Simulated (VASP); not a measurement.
# ScSi2 (P6/mmm) in VASP: notebook, part 2 of 2

VASP 6.6.1. The steps go on from the part before.

**3. Relaxation of cell and atoms, PBE**

This run uses another cell than the first one, of 16.93 Å³/atom, 0.997 times its volume.

Input file INCAR:

```
SYSTEM = ScSi2
ALGO = Fast
EDIFF = 1E-7
EDIFFG = -0.005
ENCUT = 600
GGA = PE
IBRION = 2
ISIF = 3
ISMEAR = 0
LASPH = .TRUE.
LCHARG = .FALSE.
LREAL = .FALSE.
LWAVE = .FALSE.
NELM = 80
NSW = 100
PREC = Accurate
SIGMA = 0.1
```

Input file KPOINTS:

```
k-points
0
G
  12 12 12
  0 0 0
```

Input file POSCAR:

```
ScSi2
1.0
    4.0314677780      0.0000000000      0.0000000000
   -2.0157338890      3.4913535103      0.0000000000
    0.0000000000      0.0000000000      3.6087449891
Sc Si
1 2
Direct
    0.0000000000      0.0000000000      0.0000000000
    0.3333333333      0.6666666667      0.5000000000
    0.6666666667      0.3333333333      0.5000000000
```

Potentials or basis: VASP PAW PBE potentials, release 64 (Sc_sv, Si).

Started as:

```bash
$ cat potpaw_PBE.64/Sc_sv/POTCAR potpaw_PBE.64/Si/POTCAR > POTCAR
$ mpirun -np 1 vasp_std > vasp.out
```

OUTCAR:

```text
SYSTEM = ScSi2
   EDIFF = 1E-7
   EDIFFG = -0.005
   ENCUT = 600
   GGA = PE
   IBRION = 2
   ISIF = 3
   ISMEAR = 0
   LASPH = .TRUE.
   LREAL = .FALSE.
   NELM = 80
   NSW = 100
   PREC = Accurate

 ion  position               nearest neighbor table
   1  0.000  0.000  0.000-   2 2.95   3 2.95   2 2.95   3 2.95   3 2.95   3 2.95   2 2.95   2 2.95
                             3 2.95   3 2.95   2 2.95   2 2.95
   2  0.333  0.667  0.500-   3 2.33   3 2.33   3 2.33   1 2.95   1 2.95   1 2.95   1 2.95   1 2.95
                             1 2.95
   3  0.667  0.333  0.500-   2 2.33   2 2.33   2 2.33   1 2.95   1 2.95   1 2.95   1 2.95   1 2.95
                             1 2.95

  LATTYP: Found a hexagonal cell.
 ALAT       =     4.0314677780
 C/A-ratio  =     0.8951441976

  Lattice vectors:

 A1 = (   4.0314677780,   0.0000000000,   0.0000000000)
 A2 = (  -2.0157338890,   3.4913535103,   0.0000000000)
 A3 = (   0.0000000000,   0.0000000000,   3.6087449891)

Analysis of symmetry for initial positions (statically):
=====================================================================
 Subroutine PRICEL returns:
 Original cell was already a primitive cell.

 Routine SETGRP: Setting up the symmetry group for a
 hexagonal supercell.

 Subroutine GETGRP returns: Found 24 space group operations
 (whereof 24 operations were pure point group operations)
 out of a pool of 24 trial point group operations.

The static configuration has the point symmetry D_6h.

Analysis of symmetry for dynamics (positions and initial velocities):
=====================================================================
 Subroutine PRICEL returns:
 Original cell was already a primitive cell.

 Routine SETGRP: Setting up the symmetry group for a
 hexagonal supercell.

 Subroutine GETGRP returns: Found 24 space group operations
 (whereof 24 operations were pure point group operations)
 out of a pool of 24 trial point group operations.

The dynamic configuration has the point symmetry D_6h.

[... 140 lines left out ...]
--------------------------------------- Ionic step        1  -------------------------------------------

 number of electron      18.9999998 magnetization

 Free energy of the ion-electron system (eV)
  ---------------------------------------------------
  ext. energy  EPLUGINS =         0.00000000
  ---------------------------------------------------
  free energy    TOTEN  =       -18.22347773 eV

  energy without entropy =      -18.21803558  energy(sigma->0) =      -18.22075666

------------------------ aborting loop because EDIFF is reached ----------------------------------------

  FORCE on cell =-STRESS in cart. coord.  units (eV):
  Direction    XX          YY          ZZ          XY          YZ          ZX
  --------------------------------------------------------------------------------------
  -------------------------------------------------------------------------------------
  Total        0.1116733      0.1116733      0.0934548      0.0000000      0.0000000      0.0000000
  in kB        3.5224656      3.5224656      2.9478076      0.0000000      0.0000000      0.0000000
  external PRESSURE =       3.3309129 kB  Pullay stress =       0.0000000 kB
[... 61 lines left out ...]
--------------------------------------- Ionic step        3  -------------------------------------------

 number of electron      18.9999997 magnetization

 Free energy of the ion-electron system (eV)
  ---------------------------------------------------
  ext. energy  EPLUGINS =         0.00000000
  ---------------------------------------------------
  free energy    TOTEN  =       -18.22365655 eV

  energy without entropy =      -18.21821324  energy(sigma->0) =      -18.22093489

 E-fermi :   7.8279     XC(G=0): -10.7516

 val. band max:        7.8269594720   @ k =   0.2500   0.1667   0.0833
 cond. band min:       7.8390722772   @ k =   0.0833   0.0000   0.2500
 fundamental gap:      0.0121128052
 Fermi energy:         7.8279203241

 k-point     1 :       0.0000    0.0000    0.0000
  band No.  band energies     occupation
      1     -41.9617      2.00000
      2     -20.6203      2.00000
      3     -20.6203      2.00000
      4     -20.5528      2.00000
      5      -4.7110      2.00000
      6       4.1969      2.00000
      7       4.1969      2.00000
      8       6.2692      2.00000
      9       6.5753      2.00000
     10       6.7014      2.00000
     11       8.4781      0.00000
     12       8.4781      0.00000
     13       9.5236      0.00000
[... 354 lines left out ...]
  band No.  band energies     occupation
      1     -41.9593      2.00000
      2     -20.6550      2.00000
      3     -20.6279      2.00000
      4     -20.5548      2.00000
      5      -3.4031      2.00000
      6       0.3092      2.00000
      7       3.6792      2.00000
      8       5.4943      2.00000
      9       5.8567      2.00000
     10       8.8647      0.00000
     11       9.0566      0.00000
     12       9.3032      0.00000
     13       9.5719      0.00000

 [... further k-points ...]
[... 5 lines left out ...]
  --------------------------------------------------------------------------------------
  -------------------------------------------------------------------------------------
  Total       -0.0037523     -0.0037523      0.0130202     -0.0000000      0.0000000      0.0000000
  in kB       -0.1179579     -0.1179579      0.4093009     -0.0000000      0.0000000      0.0000000
  external PRESSURE =       0.0577950 kB  Pullay stress =       0.0000000 kB
[... 18 lines left out ...]
  FREE ENERGIE OF THE ION-ELECTRON SYSTEM (eV)
  ---------------------------------------------------
  free  energy   TOTEN  =       -18.2236565526 eV

  energy  without entropy=      -18.2182132369  energy(sigma->0) =      -18.22093489

 reached required accuracy - stopping structural energy minimisation
```

It took 2.3 min on 1 thread of Intel Xeon Platinum 8488C (Sapphire Rapids), shared host; peak memory 0.26 GiB.

What came out:

```
Free energy                            : -18.2237 eV
Relaxed volume                         : 16.99 Å³/atom
Relaxed cell                           : a = 4.036 Å, b = 4.036 Å, c = 3.612 Å, α = 90.00°, β = 90.00°, γ = 120.00°
Space group after relaxing (to 0.05 Å) : P6/mmm (No. 191)
Energy gained by relaxing              : 0.1 meV/atom
Ionic steps                            : 3
Pressure after relaxing                : 0.0 GPa
Band gap on the k mesh                 : none (metal or under the smearing width)
```

The path:
| step | energy change (eV) | largest force (eV/Å) | pressure (GPa) | volume (Å³) |
| --- | --- | --- | --- | --- |
| 1 | 0.0000 | 0.0000 | 0.33 | 50.79 |
| 2 | -0.0001 | 0.0000 | -0.16 | 51.05 |
| 3 | -0.0002 | 0.0000 | 0.01 | 50.97 |

Final structure:
```
CELL_PARAMETERS angstrom
4.03628 0.00000 0.00000
-2.01814 3.49552 0.00000
0.00000 0.00000 3.61235
ATOMIC_POSITIONS crystal
Sc 0.00000 0.00000 0.00000
Si 0.33333 0.66667 0.50000
Si 0.66667 0.33333 0.50000
```

Levels at points of the mesh, in eV from the Fermi level:
| k point | band 5 | band 6 | band 7 | band 8 | band 9 | band 10 | band 11 | band 12 | band 13 |
| --- | --- | --- | --- | --- | --- | --- | --- | --- | --- |
| (0.00, 0.00, 0.00) | -12.54 | -3.63 | -3.63 | -1.56 | -1.25 | -1.13 | 0.65 | 0.65 | 1.70 |
| (0.50, 0.00, 0.00) | -10.23 | -9.06 | -4.29 | -2.75 | -1.58 | 1.21 | 1.62 | 1.78 | 1.89 |
| (0.00, 0.00, 0.50) | -11.33 | -6.50 | -2.40 | -2.40 | -1.36 | -1.36 | 0.22 | 0.22 | 0.38 |
| (0.50, 0.00, 0.50) | -9.76 | -7.81 | -4.48 | -4.08 | -3.54 | -0.43 | 2.06 | 2.29 | 2.95 |
